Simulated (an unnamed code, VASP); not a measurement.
# LiTi8B16 in two plane-wave programs, part 2 of 2

Wanted: the spread between two codes on one cell, functional and k mesh.  The structure shown is the end of the VASP relaxation below.

VASP 6.6.1 and the unnamed code.

So far: Set-up; VASP: relaxation, PBEsol.

## Step 3: unnamed code: single point, PBEsol

Level of this step: the unnamed code beside VASP: Kohn-Sham DFT, plane waves, PBEsol (unnamed code).

The unnamed code runs on its default PAW (the set named soft_2) files.

The same cell, functional, mesh and smearing now go to the unnamed code, which takes its cutoff from its data sets.

The input, input.yaml:

```yaml
crystal:
  lattice:
    - [6.04455752, 0.0, 0.0]
    - [-3.02227876, 5.23474037, 0.0]
    - [0.0, 0.0, 6.37500944]
  atoms:
    - { symbol: Ti, position: [0.98124911, 0.96144969, 0.99864486] }
    - { symbol: Ti, position: [0.99909379, 0.99649726, 0.4983733] }
    - { symbol: Ti, position: [0.9820287, 0.51812185, 0.99849813] }
    - { symbol: Ti, position: [0.99902017, 0.50130224, 0.49834089] }
    - { symbol: Ti, position: [0.50068024, 0.99971005, 0.99838546] }
    - { symbol: Ti, position: [0.50050854, 0.99971207, 0.49848921] }
    - { symbol: Ti, position: [0.53917725, 0.51916234, 0.99855142] }
    - { symbol: Ti, position: [0.50392759, 0.50136333, 0.49837919] }
    - { symbol: B, position: [0.33223061, 0.16799803, 0.24734629] }
    - { symbol: B, position: [0.33209823, 0.16824358, 0.74986242] }
    - { symbol: B, position: [0.3324431, 0.66303448, 0.24711398] }
    - { symbol: B, position: [0.33245789, 0.66312879, 0.74955506] }
    - { symbol: B, position: [0.8373475, 0.16800458, 0.24728521] }
    - { symbol: B, position: [0.83734195, 0.16804461, 0.74965254] }
    - { symbol: B, position: [0.83409181, 0.66621185, 0.25884811] }
    - { symbol: B, position: [0.83412908, 0.6662707, 0.7381774] }
    - { symbol: B, position: [0.16727757, 0.3331666, 0.28261889] }
    - { symbol: B, position: [0.16715963, 0.33329559, 0.71366332] }
    - { symbol: B, position: [0.16869643, 0.83359445, 0.25081492] }
    - { symbol: B, position: [0.16865972, 0.83375201, 0.7461816] }
    - { symbol: B, position: [0.66657852, 0.33154942, 0.25088652] }
    - { symbol: B, position: [0.66657891, 0.33167899, 0.7459973] }
    - { symbol: B, position: [0.66670149, 0.8336989, 0.25108007] }
    - { symbol: B, position: [0.6668341, 0.83371209, 0.74588333] }
    - { symbol: Li, position: [0.16882338, 0.33212754, 0.99784087] }
hamiltonian:
  xc: pbesol
  pseudopotentials: { kind: paw }
kpoints:
  mp_grid: { grid: [4, 4, 3] }
scf:
  occupations: { method: methfessel_paxton, width: 0.15 }
  n_extra_bands: 10
output:
  forces: true
  eigenvalues: true
  write_density: true
  write_potential: true
  elf: true
  volumetric_format: npy
```

On the command line:

```console
$ dft run input.yaml --threads 8 --pin off --max-ram 18432MiB --backend cpu --events-out ev --progress --plain --runs-dir out
```

Numbers of over 12 decimals in the logs are rounded to 6 here.

What it wrote:

```text
scf.n_extra_bands = 10 over 74 filled bands (N_el = 147.0): the run solves 84 bands
Engine: dft, aarch64-unknown-linux-gnu
Pseudopotentials: kind: paw
Pseudopotential: Ti, paw, valence charge 12, recommended cutoff 420 eV (normal), Ti.paw
Pseudopotential: B, paw, valence charge 3, recommended cutoff 420 eV (normal), B.paw
Pseudopotential: Li, paw, valence charge 3, recommended cutoff 420 eV (normal), Li.paw
Functional definition: PBEsol
  exchange = pbesol_x
  correlation = pbesol_c
Crystal: 25 atoms, lattice volume = 201.716 Å³
Basis set: ecut = 420 eV, 3975 PW (Γ), exchange–correlation on 90×90×90 points (8 copies of the dense FFT grid, shifted against one another)
Bands: 84, of which v1, the nominal top of the filled ones, is band 74 counted from 1 (73 counted from 0)
Symmetry: 1 space group operations
Space group: P1 (ITA 1), of the structure as read, at distance tolerance 5.9e-5 Å
k-points: 26 of 48 (time reversal used)
Non-local potential: Ti, projectors of the file, l = 0: 3, l = 1: 2, l = 2: 3, l = 3: 1
Non-local potential: B, projectors of the file, l = 0: 2, l = 1: 2, l = 2: 1
Non-local potential: Li, projectors of the file, l = 0: 3, l = 1: 2, l = 2: 1
PAW form: soft (Blöchl's): semilocal exchange-correlation on the pseudo side does not see the compensation charge
PAW frozen core: Ti, regenerated for the run's functional, and the local potential with it (the file was generated under x = pbe(κ = 0.804, μ = 0.219515), c = pbe(β = 0.066725))
PAW frozen core: B, regenerated for the run's functional, and the local potential with it (the file was generated under x = pbe(κ = 0.804, μ = 0.219515), c = pbe(β = 0.066725))
PAW one-centre angular grid: Ti, 590 points (default); XC on 64 Gauss nodes
PAW one-centre angular grid: B, 110 points (default); XC on 64 Gauss nodes
PAW one-centre angular grid: Li, 110 points (default); XC on 64 Gauss nodes
Initial density: superposition of atomic densities (neutral atoms: chi_scale 0, normalization atom), corrected by the library's trained network
Initial wavefunctions: pseudopotential atomic-orbital guess
Functional: x = pbesol(κ = 0.804, μ = 0.123457), c = pbesol(β = 0.046)
SCF iter   1: F=—  HF=-22457.608141 eV  |F-HF|=—  |Δ(HF+E_count)|=         —  Δρ=8.41e-3  dr2=2.74e-1  ethr=1.77e-3  ⟨swp⟩=4.5  Hψ=8948  notcnv=0
preconditioner: auto → Kerker (q_TF=auto, 2.588 Å⁻¹)  [metal: Δε(μ)=0.013 eV  Ē_g=6.826 eV  σ=0.150 eV  W_gap=0.07  n_scr=58 (ndim 8)  ℏωp=23.5 eV  f_vac=0.000  D(μ)=8.66/eV (n_scr^D=70)]
SCF iter   2: F=—  HF=-22457.563695 eV  |F-HF|=—  |Δ(HF+E_count)|=   4.44e-2  S|Δr|=    0.00e0  Δρ=4.50e-3  dr2=9.01e-2  ethr=1.86e-4  ⟨swp⟩=1.0  Hψ=2574  notcnv=0
SCF iter   3: F=—  HF=-22457.540749 eV  |F-HF|=—  |Δ(HF+E_count)|=   2.29e-2  S|Δr|=    0.00e0  Δρ=9.51e-4  dr2=5.14e-3  ethr=6.13e-5  ⟨swp⟩=2.0  Hψ=2949  notcnv=0
SCF iter   4: F=—  HF=-22457.539437 eV  |F-HF|=—  |Δ(HF+E_count)|=   1.31e-3  S|Δr|=    0.00e0  Δρ=2.73e-4  dr2=3.11e-4  ethr=3.50e-6  ⟨swp⟩=2.0  Hψ=2889  notcnv=0
SCF iter   5: F=—  HF=-22457.539359 eV  |F-HF|=—  |Δ(HF+E_count)|=   7.78e-5  S|Δr|=    0.00e0  Δρ=6.44e-5  dr2=1.18e-5  ethr=2.11e-7  ⟨swp⟩=2.0  Hψ=3826  notcnv=0
SCF iter   6: F=—  HF=-22457.539411 eV  |F-HF|=—  |Δ(HF+E_count)|=   5.18e-5  S|Δr|=    0.00e0  Δρ=2.15e-5  dr2=1.06e-6  ethr=8.00e-9  ⟨swp⟩=2.0  Hψ=3894  notcnv=0  defer=47
SCF iter   7: F=-22457.539411 eV  HF=-22457.539411 eV  |F-HF|=5.25e-8  |Δ(HF+E_count)|=   2.45e-7  S|Δr|=    0.00e0  Δρ=5.26e-6  dr2=6.93e-8  ethr=6.80e-11  ⟨swp⟩=15.9  Hψ=15097  notcnv=0
SCF 1 converged in 7 iterations: F = -22457.539411 eV  dr2 = 6.93e-8
  Residual-converged pass: ⟨swp⟩=1.0  Hψ=2288  notcnv=0  max |occ|·‖R‖ = 7.1e-9 eV (tolerance 1.0e-8 eV)  dr2=6.93e-8  dr2_onsite=1.22e-8  max |Δocc| = 1.0e-10
  greatest PAW one-centre occupation: 1.002 electrons in one spin orbital (limit 2), on the Li atom at site 24 (counted from 0), in its partial waves of l = 0
SCF converged after 7 iterations
Stability not checked: this state was not tested for a lower state beside it, because cold or Methfessel-Paxton smearing, or corrected tetrahedra, fill the levels in a way that the test cannot read (fill_not_monotonic; see scf.lower_state_search)
Free energy (F): -22457.539411 eV
Harris-Foulkes:  -22457.539411 eV  (|F-HF|=5.25e-8)
Internal energy: -22457.529619 eV  (E = F + TS)
E sigma→0 (E₀):  -22457.536963 eV
Entropy (-TS):   -0.009791 eV (-0.392 meV/atom)
Fermi energy:    15.935185 eV
--- Per-component energies (eV) ---
  E_band       = -710.568179
  E_kinetic    = 3063.710738
  E_local      = -6296.173485  (includes V_loc(G=0)·N_el)
  E_nonlocal   = 215.443265
  E_hartree    = 2688.096163
  E_xc         = -1333.762432
  E_vxc        = -1645.459547  (∫ρ·V_xc dr)
  E_paw        = -9411.056679  (= ΣΔE_a)
  E_vpaw       = -1424.294471  (= ΣTr[D̂ρ^β])
  E_aug_tail   = 0.000878  (compensation charges beyond the density's cutoff)
  E_ewald      = -11385.138516
  E_core_change = 1.350449  (= ΣΔE_core)
  E_smearing   = -0.009791  (= −TS)
  E_closure    = -0.000000  (closes the sum)
  Σ components = -22457.539411   (vs F -22457.539411, Δ=0.00e0)
--- Forces (eV/Å), atoms counted from 1 ---
  atom   1  Ti     0.00327412    -0.22491515    -0.00602899
  atom   2  Ti    -0.00210697     0.04397582     0.00559329
  atom   3  Ti    -0.17808811     0.10700917    -0.00007151
  atom   4  Ti     0.04732337    -0.02359680     0.00501108
  atom   5  Ti    -0.00555308     0.00097326     0.00700702
  atom   6  Ti     0.00413903     0.00301130     0.00080443
  atom   7  Ti     0.19077725     0.11273628    -0.00067029
  atom   8  Ti    -0.03889999    -0.02520363     0.00332641
  atom   9  B     -0.01393660     0.01256645    -0.01173328
  atom  10  B     -0.00032799     0.00223615    -0.00898269
  atom  11  B     -0.00272780    -0.01805177     0.00408434
  atom  12  B     -0.00327468    -0.01930192     0.00801774
  atom  13  B      0.01311151     0.00428877    -0.00522334
  atom  14  B      0.01385583     0.00668113     0.00045706
  atom  15  B     -0.00542858     0.00523364    -0.03876546
  atom  16  B     -0.00499775     0.00485874     0.03184616
  atom  17  B      0.00105994    -0.00777802    -0.03984775
  atom  18  B      0.01015503    -0.00946561     0.03221799
  atom  19  B     -0.02228034    -0.00514973    -0.01314306
  atom  20  B     -0.01608180    -0.01173365     0.00676249
  atom  21  B      0.00376320     0.02876657    -0.01675200
  atom  22  B      0.00402522     0.02249310     0.01805728
  atom  23  B      0.02073206    -0.01127804    -0.02033086
  atom  24  B      0.00888255    -0.01154506     0.01755478
  atom  25  Li    -0.02739568     0.01318837     0.02080863
  max |Σ_I F_I| component: 6.65e-7 eV/Å
--- Band table (eV; the first three rows and the last of 26) ---
  k-point 0: bands = [... 70 lower, 14.9996, 15.0041, 15.4743, 15.4761, 15.9453, 15.9509, 17.0885, 17.0909, ... 6 higher]
  k-point 1: bands = [... 70 lower, 14.0657, 15.2902, 15.8454, 15.8477, 16.7732, 16.7958, 16.7974, 17.1220, ... 6 higher]
  k-point 2: bands = [... 70 lower, 14.5700, 14.6087, 15.4340, 15.8885, 16.0664, 16.2125, 16.9710, 17.0222, ... 6 higher]
  k-point 25: bands = [... 70 lower, 14.2387, 14.3706, 14.9224, 16.1847, 16.2917, 16.8080, 16.8810, 16.9311, ... 6 higher]
```

Wall time 19 s (8 threads of Arm Neoverse N1, shared host); peak memory 1.1 GiB; 2.4 min of CPU time.

## Step 4: Comparison

Known differences besides the PAW data sets themselves: the data sets hold 147 valence electrons in the unnamed code (default PAW (the set named soft_2) files) and 81 in VASP; the cutoff is 420 eV in the unnamed code and 320 eV in VASP (PREC = Normal, projectors in real space); the unnamed code makes its cores anew for this functional, VASP keeps those of its PBE data sets. Total energies have different zeros and are not compared.

At this near-relaxed geometry the largest component of a force difference is 237 meV/Å.

## Step 5: Looking for the cause

The difference is large enough to ask for its cause, so further runs change the set-up of one program at a time, as the table lists.

| run | r.m.s. force difference (meV/Å) |
| --- | --- |
| as above | 49 |
| cores kept as stored, as VASP does, whose cores stay as stored | 48 |
| unnamed code's larger PAW set (cutoff 910 eV) | 48 |
| norm-conserving potentials (cutoff 1143 eV) | 51 |

Wall times of the further runs, in the table's order: the unnamed code 13 s, the unnamed code 54 s and the unnamed code 62 s, on 8 threads of Arm Neoverse N1, shared host.

## Step 6: Outcome

* r.m.s. force difference (single point, PBEsol): 49 meV/Å

The r.m.s. force difference is 49 meV/Å (single point, PBEsol), beyond the 12 meV/Å picked in this series as the mark of a large difference. For single point, PBEsol: no further run halves the r.m.s. force difference; only the unnamed code's side was varied, and the unnamed code's runs with other potentials lie closer to each other than to VASP, which for this quantity points to VASP's side; this was not tested here. How closely two codes agree says nothing of how well the functional describes the real material.

[Lines on the potential files, build, host, timing and source positions are cut from VASP's logs without a mark.]

[Logs are printed without paths, hosts, clocks, repeated set-up lines and the standing remarks that a program may print on its own settings, such as how far it seeks lower states.]

[Hosts, paths, dates, database ids (printed as entryN), source tags and the programs' standing remarks are cut or masked in the printed files.]
